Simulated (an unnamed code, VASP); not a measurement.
**Cross-check of LaCrSb3 between VASP and the unnamed code**

Wanted: the spread between two codes on one cell, functional and k mesh. The cell is a member of a volume series, scaled by 0.96 from a relaxed one, so a pressure remains.

Program: the unnamed code. Level of theory: plane waves, with VASP 6.6.1 beside it; single point at LDA, DFT+U. Results are calculated unless marked as measured.

## 1. Set-up

Symmetry: Pbcm, No. 57, orthorhombic system. The conventional cell has a = 13.035 Å, b = 5.954 Å, c = 6.217 Å, α = 90.00°, β = 90.00°, γ = 90.00°. Nearest to La lie 9 Sb at 3.12 to 3.31 Å. Nearest to Cr lie 6 Sb at 2.70 to 2.80 Å. Nearest to Sb lie 4 Cr at 2.70 to 2.75 Å and 1 Sb at 3.03 Å and 1 La at 3.23 Å. Sb has 2 Cr at 2.80 Å and 1 Sb at 3.03 Å and 4 La at 3.12 to 3.28 Å nearest. Nearest to Sb lie 4 Sb at 2.98 to 3.11 Å and 4 La at 3.29 to 3.31 Å. Farther neighbours are not listed.

## 2. VASP: single point, LDA, DFT+U, volume scaled by 0.96

A single point gives forces, pressure and levels at one fixed geometry, so differences don't come from the geometry; what else differs is listed under the comparison.

Lines of VASP's logs that name or quote its potential files are left out.

INCAR

```
SYSTEM = LaCrSb3
PREC = Accurate
ENCUT = 400
EDIFF = 1E-06
NELM = 150
ISMEAR = 0
SIGMA = 0.05
LREAL = .FALSE.
ALGO = Normal
GGA = CA
NBANDS = 115
ISPIN = 2
MAGMOM = 0.012 0.012 0.012 0.012 3.733 3.733 3.733 3.733 -0.131 -0.131 -0.131 -0.131 -0.056 -0.056 -0.056 -0.056 0.012 0.012 0.012 0.012
LDAU = .TRUE.
LDAUTYPE = 2
LDAUL = -1 2 -1
LDAUU = 0 4 0
LDAUJ = 0 0 0
LDAUPRINT = 1
LASPH = .TRUE.
LMAXMIX = 6
AMIX = 0.2
BMIX = 1E-04
AMIX_MAG = 0.8
BMIX_MAG = 1E-04
LORBIT = 11
LWAVE = .FALSE.
LCHARG = .FALSE.
KPAR = 2
NCORE = 4
ISIF = 2
```

POSCAR

```
LaCrSb3
1.0
   13.0348365279      0.0000000000      0.0000000000
    0.0000000000      5.9535809533      0.0000000000
    0.0000000000      0.0000000000      6.2171656177
La Cr Sb
4 4 12
Direct
    0.6918619891      0.5001707157      0.2500000000
    0.3081380109      0.4998292843      0.7500000000
    0.6918619891      0.9998292843      0.7500000000
    0.3081380109      0.0001707157      0.2500000000
    0.0932577550      0.7500000000      0.5000000000
    0.9067422450      0.2500000000      0.0000000000
    0.9067422450      0.2500000000      0.5000000000
    0.0932577550      0.7500000000      0.0000000000
    0.9331496222      0.6262861678      0.2500000000
    0.0668503778      0.3737138322      0.7500000000
    0.9331496222      0.8737138322      0.7500000000
    0.0668503778      0.1262861678      0.2500000000
    0.7718095287      0.9932486428      0.2500000000
    0.2281904713      0.0067513472      0.7500000000
    0.7718095287      0.5067513572      0.7500000000
    0.2281904713      0.4932486528      0.2500000000
    0.4990425953      0.7500000000      0.5000000000
    0.5009574047      0.2500000000      0.0000000000
    0.5009574047      0.2500000000      0.5000000000
    0.4990425953      0.7500000000      0.0000000000
```

KPOINTS

```
Automatic mesh
0
Gamma
2 3 3
0 0 0
```

PAW data sets: La, Cr_pv and Sb (LDA family, release 64).

Launch:

```sh
> mpirun -np 8 vasp_std
```

Numbers of over 12 decimals in the logs are rounded to 6 here.

Log:

```text
[banner, memory and clock lines left out]
running    8 mpi-ranks, on    1 nodes
 distrk:  each k-point on    4 cores,    2 groups
 distr:  one band on    4 cores,    1 groups

 POSCAR found type information on POSCAR LaCrSb
 POSCAR found :  3 types and      20 ions
|                                                                             |
|               ----> ADVICE to this user running VASP <----                  |
|                                                                             |
|     You have a (more or less) 'large supercell' and for larger cells it     |
|     might be more efficient to use real-space projection operators.         |
|     Therefore, try LREAL= Auto in the INCAR file.                           |
|     Mind: For very accurate calculation, you might also keep the            |
|     reciprocal projection scheme (i.e. LREAL=.FALSE.).                      |
|                                                                             |

 LDA part: xc-table for (Slater(with rela. corr.)+CA(PZ))
 , standard interpolation
 POSCAR, INCAR and KPOINTS ok, starting setup
 FFT: planning ... GRIDC
 FFT: planning ... GRID_SOFT
 FFT: planning ... GRID
 WAVECAR not read
 entering main loop
       N       E                     dE             d eps       ncg     rms          rms(c)
DAV:   1     0.159366537105E+04    0.15937E+04   -0.46925E+04  3912   0.126E+03
DAV:   2     0.211152758174E+03   -0.13825E+04   -0.12734E+04  3920   0.361E+02
DAV:   3    -0.703792005910E+02   -0.28153E+03   -0.25305E+03  3936   0.164E+02
DAV:   4    -0.119270705961E+03   -0.48892E+02   -0.42886E+02  5957   0.599E+01
DAV:   5    -0.124478015744E+03   -0.52073E+01   -0.49660E+01  6840   0.218E+01    0.367E+01
DAV:   6    -0.195677037202E+03   -0.71199E+02   -0.38173E+02  5936   0.677E+01    0.677E+01
DAV:   7    -0.111665637017E+03    0.84011E+02   -0.23662E+02  6395   0.598E+01    0.278E+01
DAV:   8    -0.117759412463E+03   -0.60938E+01   -0.70919E+01  6384   0.270E+01    0.143E+01
DAV:   9    -0.119171995247E+03   -0.14126E+01   -0.77739E+00  6744   0.872E+00    0.112E+01
DAV:  10    -0.120331538861E+03   -0.11595E+01   -0.24827E+00  6392   0.453E+00    0.734E+00
DAV:  11    -0.120269335872E+03    0.62203E-01   -0.24402E+00  5696   0.417E+00    0.634E+00
DAV:  12    -0.120020905544E+03    0.24843E+00   -0.82653E-01  6048   0.287E+00    0.649E+00
DAV:  13    -0.120261151777E+03   -0.24025E+00   -0.19679E-01  6664   0.180E+00    0.385E+00
DAV:  14    -0.120279725894E+03   -0.18574E-01   -0.79537E-02  6208   0.809E-01    0.280E+00
DAV:  15    -0.120322923402E+03   -0.43198E-01   -0.12810E-01  5840   0.109E+00    0.110E+00
DAV:  16    -0.120324238210E+03   -0.13148E-02   -0.30079E-02  6256   0.539E-01    0.705E-01
DAV:  17    -0.120324781900E+03   -0.54369E-03   -0.31079E-03  6496   0.201E-01    0.412E-01
DAV:  18    -0.120325156386E+03   -0.37449E-03   -0.99334E-04  6416   0.119E-01    0.254E-01
DAV:  19    -0.120325231848E+03   -0.75462E-04   -0.61234E-04  6096   0.797E-02    0.996E-02
DAV:  20    -0.120325253509E+03   -0.21661E-04   -0.13441E-04  6440   0.390E-02    0.476E-02
DAV:  21    -0.120325247379E+03    0.61298E-05   -0.25187E-05  6624   0.174E-02    0.365E-02
DAV:  22    -0.120325249745E+03   -0.23662E-05   -0.29665E-05  5624   0.228E-02    0.138E-02
DAV:  23    -0.120325250195E+03   -0.44945E-06   -0.60666E-06  4608   0.937E-03
   1 F= -.12032525E+03 E0= -.12032066E+03  d E =-.918284E-02  mag=    14.7930
```

OUTCAR, selected parts (step 2):

```text
ion  position               nearest neighbor table
   1  0.692  0.500  0.250-  13 3.12  13 3.19   9 3.23  15 3.28  15 3.28  18 3.29  19 3.29  17 3.31
                            20 3.31
   2  0.308  0.500  0.750-  14 3.12  14 3.19  10 3.23  16 3.28  16 3.28  20 3.29  17 3.29  18 3.31
                            19 3.31
   3  0.692  1.000  0.750-  15 3.12  15 3.19  11 3.23  13 3.28  13 3.28  19 3.29  18 3.29  20 3.31
                            17 3.31
   4  0.308  0.000  0.250-  16 3.12  16 3.19  12 3.23  14 3.28  14 3.28  17 3.29  20 3.29  19 3.31
                            18 3.31
   5  0.093  0.750  0.500-   9 2.70  11 2.70  12 2.75  10 2.75  14 2.80  16 2.80   8 3.11   8 3.11

  LATTYP: Found a simple orthorhombic cell.
 ALAT       =     5.9535809533
 B/A-ratio  =     1.0442732981
 C/A-ratio  =     2.1894111511

 Subroutine GETGRP returns: Found  8 space group operations
 (whereof  2 operations were pure point group operations)

The static configuration has the point symmetry S_2 .
 The point group associated with its full space group is D_2h.

 Found      8 irreducible k-points:

   k-points           NKPTS =      8   k-points in BZ     NKDIM =      8   number of bands    NBANDS=    115

   dimension x,y,z NGX =    90 NGY =   40 NGZ =   42
   dimension x,y,z NGXF=   180 NGYF=   80 NGZF=   84

   ENCUT  =  400.0 eV  29.40 Ry    5.42 a.u.  21.26  9.71 10.14*2*pi/ulx,y,z

   NELECT =     152.0000    total number of electrons

 k-points in reciprocal lattice and weights: Automatic mesh
   0.00000000  0.00000000  0.00000000       0.056
   0.50000000  0.00000000  0.00000000       0.056
   0.00000000  0.33333333  0.00000000       0.111
   0.50000000  0.33333333  0.00000000       0.111
   0.00000000  0.00000000  0.33333333       0.111
   0.50000000  0.00000000  0.33333333       0.111
   0.00000000  0.33333333  0.33333333       0.222
   0.50000000  0.33333333  0.33333333       0.222

atom =   5  type =  2  l = 2

 onsite density matrix

spin component  1

  0.8070 -0.0000 -0.0000 -0.0595 -0.0000
 -0.0000  0.7553 -0.0041 -0.0000 -0.0633
 -0.0000 -0.0041  0.8601 -0.0000  0.0101
 -0.0595 -0.0000 -0.0000  0.7409 -0.0000
 -0.0000 -0.0633  0.0101 -0.0000  0.8024

spin component  2

  0.0675 -0.0000 -0.0000  0.0342 -0.0000
 -0.0000  0.0725  0.0070  0.0000  0.0364
 -0.0000  0.0070  0.0389  0.0000  0.0009
  0.0342  0.0000  0.0000  0.0851 -0.0000
 -0.0000  0.0364  0.0009 -0.0000  0.0525

 occupancies and eigenvectors

  o =  0.0239  v =  0.0000  0.0000  0.0000  0.0000  0.0000  0.0000  0.6038 -0.2399 -0.0000 -0.7602      0.0000  0.0000  0.0000  0.0000  0.0000  0.0000  0.0000  0.0000  0.0000  0.0000
  o =  0.0392  v =  0.0000  0.0000  0.0000  0.0000  0.0000  0.0000  0.0693  0.9658  0.0000 -0.2497      0.0000  0.0000  0.0000  0.0000  0.0000  0.0000  0.0000  0.0000  0.0000  0.0000
  o =  0.0410  v =  0.0000  0.0000  0.0000  0.0000  0.0000 -0.7903  0.0000 -0.0000  0.6127 -0.0000      0.0000  0.0000  0.0000  0.0000  0.0000  0.0000  0.0000  0.0000  0.0000  0.0000
  o =  0.1009  v =  0.0000  0.0000  0.0000  0.0000  0.0000  0.0000  0.7941  0.0981  0.0000  0.5998      0.0000  0.0000  0.0000  0.0000  0.0000  0.0000  0.0000  0.0000  0.0000  0.0000
  o =  0.1115  v =  0.0000  0.0000  0.0000  0.0000  0.0000  0.6127  0.0000 -0.0000  0.7903 -0.0000      0.0000  0.0000  0.0000  0.0000  0.0000  0.0000  0.0000  0.0000  0.0000  0.0000
  o =  0.7059  v =  0.5072  0.0000  0.0000  0.8618  0.0000  0.0000  0.0000  0.0000  0.0000  0.0000      0.0000  0.0000  0.0000  0.0000  0.0000  0.0000  0.0000  0.0000  0.0000  0.0000
  o =  0.7113  v =  0.0000  0.8203 -0.0163  0.0000  0.5717  0.0000  0.0000  0.0000  0.0000  0.0000      0.0000  0.0000  0.0000  0.0000  0.0000  0.0000  0.0000  0.0000  0.0000  0.0000
  o =  0.8406  v =  0.0000 -0.5088 -0.4774  0.0000  0.7164  0.0000  0.0000  0.0000  0.0000  0.0000      0.0000  0.0000  0.0000  0.0000  0.0000  0.0000  0.0000  0.0000  0.0000  0.0000
  o =  0.8420  v = -0.8618  0.0000  0.0000  0.5072  0.0000  0.0000  0.0000  0.0000  0.0000  0.0000      0.0000  0.0000  0.0000  0.0000  0.0000  0.0000  0.0000  0.0000  0.0000  0.0000
  o =  0.8660  v =  0.0000  0.2612 -0.8786  0.0000 -0.3999  0.0000  0.0000  0.0000  0.0000  0.0000      0.0000  0.0000  0.0000  0.0000  0.0000  0.0000  0.0000  0.0000  0.0000  0.0000

atom =   6  type =  2  l = 2

 onsite density matrix

spin component  1

  0.8070  0.0000 -0.0000  0.0595  0.0000
  0.0000  0.7553  0.0041 -0.0000  0.0633
 -0.0000  0.0041  0.8601  0.0000  0.0101
  0.0595 -0.0000  0.0000  0.7409  0.0000
  0.0000  0.0633  0.0101  0.0000  0.8024

spin component  2

  0.0675  0.0000 -0.0000 -0.0342 -0.0000
  0.0000  0.0725 -0.0070  0.0000 -0.0364
 -0.0000 -0.0070  0.0389  0.0000  0.0009
 -0.0342  0.0000  0.0000  0.0851  0.0000
 -0.0000 -0.0364  0.0009  0.0000  0.0525

 occupancies and eigenvectors

  o =  0.0239  v =  0.0000  0.0000  0.0000  0.0000  0.0000  0.0000  0.6038  0.2399 -0.0000  0.7602      0.0000  0.0000  0.0000  0.0000  0.0000  0.0000  0.0000  0.0000  0.0000  0.0000
[...]
85       9.8672      0.00000
     86       9.9833      0.00000
    ...

 k-point     3 :       0.0000    0.3333    0.0000
  band No.  band energies     occupation
    ...
     80       8.1827      1.00000
     81       8.6554      1.00000
     82       8.6930      1.00000
     83       8.7224      1.00000
     84       9.0220      0.98890
     85       9.6823      0.00000
     86       9.7475      0.00000
     87       9.7859      0.00000
     88      10.3451      0.00000
     89      10.4911      0.00000
    ...

 k-point     4 :       0.5000    0.3333    0.0000
  band No.  band energies     occupation
    ...
     80       8.1344      1.00000
     81       8.5604      1.00000
     82       8.7173      1.00000
     83       8.7965      1.00000
     84       9.0805      0.73615
     85       9.6503      0.00000
     86       9.7014      0.00000
     87       9.7561      0.00000
     88      10.2531      0.00000
     89      10.2900      0.00000
    ...

 k-point     5 :       0.0000    0.0000    0.3333
  band No.  band energies     occupation
    ...
     81       8.3902      1.00000
     82       8.6477      1.00000
     83       8.7327      1.00000
     84       8.8644      1.00000
     85       8.9847      0.99958
     86       9.9479      0.00000
     87      10.0773      0.00000
     88      10.3485      0.00000
     89      10.4147      0.00000
     90      10.5033      0.00000
    ...

 k-point     6 :       0.5000    0.0000    0.3333
  band No.  band energies     occupation
    ...
     81       8.4754      1.00000
     82       8.5180      1.00000
     83       8.7897      1.00000
     84       9.0101      0.99563
     85       9.0845      0.69826
     86       9.8242      0.00000
     87      10.2077      0.00000
     88      10.2342      0.00000
     89      10.3021      0.00000
     90      10.4363      0.00000
    ...

 spin component 2
 k-point     1 :       0.0000    0.0000    0.0000
  band No.  band energies     occupation
    ...
     64       7.5123      1.00000
     65       7.6445      1.00000
     66       7.7498      1.00000
     67       8.6341      1.00000
     68       8.6504      1.00000
     69       9.3277      0.00000
     70       9.4085      0.00000
     71       9.9195      0.00000
     72      10.2872      0.00000
     73      10.4527      0.00000
    ...

 k-point     2 :       0.5000    0.0000    0.0000
  band No.  band energies     occupation
    ...
     65       7.8468      1.00000
     66       8.0515      1.00000
     67       8.6090      1.00000
     68       8.8747      1.00000
     69       9.0844      0.69916
     70       9.4432      0.00000
     71       9.9941      0.00000
     72      10.4561      0.00000
     73      10.5163      0.00000
     74      10.5900      0.00000
    ...

  Total        9.6574503     11.2861948      8.7899318      0.0000000      0.0000000      0.0000000
  in kB       32.0698387     37.4784683     29.1890392      0.0000000      0.0000000      0.0000000
  external PRESSURE =      32.9124487 kB  Pullay stress =       0.0000000 kB

  energy-cutoff  :      400.00
  volume of cell :      482.48
      direct lattice vectors                 reciprocal lattice vectors
    13.034836528  0.000000000  0.000000000     0.076717495  0.000000000  0.000000000
     0.000000000  5.953580953  0.000000000     0.000000000  0.167966138  0.000000000
     0.000000000  0.000000000  6.217165618     0.000000000  0.000000000  0.160844999

 POSITION                                       TOTAL-FORCE (eV/Angst)
 -----------------------------------------------------------------------------------
      9.01831      2.97781      1.55429        -0.010556     -0.021392      0.000000
      4.01653      2.97577      4.66287         0.010556      0.021392      0.000000
      9.01831      5.95256      4.66287        -0.010556      0.021392      0.000000
      4.01653      0.00102      1.55429         0.010556     -0.021392      0.000000
      1.21560      4.46519      3.10858         0.077150     -0.000000      0.000000
     11.81924      1.48840      0.00000        -0.077150     -0.000000      0.000000
     11.81924      1.48840      3.10858        -0.077150     -0.000000     -0.000000
      1.21560      4.46519      0.00000         0.077150     -0.000000     -0.000000
     12.16345      3.72865      1.55429        -0.043007      0.013011     -0.000000
      0.87138      2.22494      4.66287         0.043007     -0.013011      0.000000
     12.16345      5.20173      4.66287        -0.043007     -0.013011     -0.000000
      0.87138      0.75185      1.55429         0.043007      0.013011      0.000000
     10.06041      5.91339      1.55429        -0.077185      0.006186     -0.000000
      2.97443      0.04019      4.66287         0.077185     -0.006186     -0.000000
     10.06041      3.01699      4.66287        -0.077185     -0.006186      0.000000
      2.97443      2.93660      1.55429         0.077185      0.006186      0.000000
      6.50494      4.46519      3.10858         0.010896     -0.000000      0.000000
      6.52990      1.48840      0.00000        -0.010896     -0.000000      0.000000
      6.52990      1.48840      3.10858        -0.010896     -0.000000      0.000000
      6.50494      4.46519      0.00000         0.010896     -0.000000      0.000000
 -----------------------------------------------------------------------------------
    total drift:                               -0.000008      0.000000      0.000000

  FREE ENERGIE OF THE ION-ELECTRON SYSTEM (eV)
  ---------------------------------------------------
  free  energy   TOTEN  =      -120.3252501948 eV

  energy  without entropy=     -120.3160673525  energy(sigma->0) =     -120.32065877

 total charge
# of ion       s       p       d       f       tot
--------------------------------------------------
    1        2.030   5.629   0.822   0.164   8.646
    2        2.030   5.629   0.822   0.164   8.646
    3        2.030   5.629   0.822   0.164   8.646
    4        2.030   5.629   0.822   0.164   8.646
    5        0.262   6.226   4.256   0.000  10.745
    6        0.262   6.226   4.256   0.000  10.745
    7        0.262   6.226   4.256   0.000  10.745
    8        0.262   6.226   4.256   0.000  10.745
    9        1.172   1.300   0.052   0.000   2.523
   10        1.172   1.300   0.052   0.000   2.523
   11        1.172   1.300   0.052   0.000   2.523
   12        1.172   1.300   0.052   0.000   2.523
   13        1.145   1.380   0.030   0.000   2.554
   14        1.145   1.380   0.030   0.000   2.554
   15        1.145   1.380   0.030   0.000   2.554
   16        1.145   1.380   0.030   0.000   2.554
   17        1.185   1.276   0.037   0.000   2.499
   18        1.185   1.276   0.037   0.000   2.499
   19        1.185   1.276   0.037   0.000   2.499
   20        1.185   1.276   0.037   0.000   2.499
--------------------------------------------------
tot         23.176  63.246  20.789   0.658 107.869

 magnetization (x)
# of ion       s       p       d       f       tot
--------------------------------------------------
    1       -0.002  -0.002   0.010   0.007   0.014
    2       -0.002  -0.002   0.010   0.007   0.014
    3       -0.002  -0.002   0.010   0.007   0.014
    4       -0.002  -0.002   0.010   0.007   0.014
    5        0.029   0.024   3.635   0.000   3.689
    6        0.029   0.024   3.635   0.000   3.689
    7        0.029   0.024   3.635   0.000   3.689
    8        0.029   0.024   3.635   0.000   3.689
    9       -0.007  -0.126   0.008   0.000  -0.125
   10       -0.007  -0.126   0.008   0.000  -0.125
   11       -0.007  -0.126   0.008   0.000  -0.125
   12       -0.007  -0.126   0.008   0.000  -0.125
   13       -0.005  -0.056   0.006   0.000  -0.055
   14       -0.005  -0.056   0.006   0.000  -0.055
   15       -0.005  -0.056   0.006   0.000  -0.055
   16       -0.005  -0.056   0.006   0.000  -0.055
   17        0.001   0.008   0.001   0.000   0.010
   18        0.001   0.008   0.001   0.000   0.010
   19        0.001   0.008   0.001   0.000   0.010
   20        0.001   0.008   0.001   0.000   0.010
--------------------------------------------------
tot          0.063  -0.605  14.641   0.029  14.128

[... 4 further parts left out ...]
```

A U on the itinerant d states of such a compound is hard to justify; it moves the bands at the Fermi level and favours large moments.

(Part 1 of 3 ends here.)

[Lines on the potential files, build, host, timing and source positions are cut from VASP's logs without a mark.]

[Logs are printed without paths, hosts, clocks, repeated set-up lines and the standing remarks that a program may print on its own settings, such as how far it seeks lower states.]

[Hosts, paths, dates, database ids (printed as entryN), source tags and the programs' standing remarks are cut or masked in the printed files.]
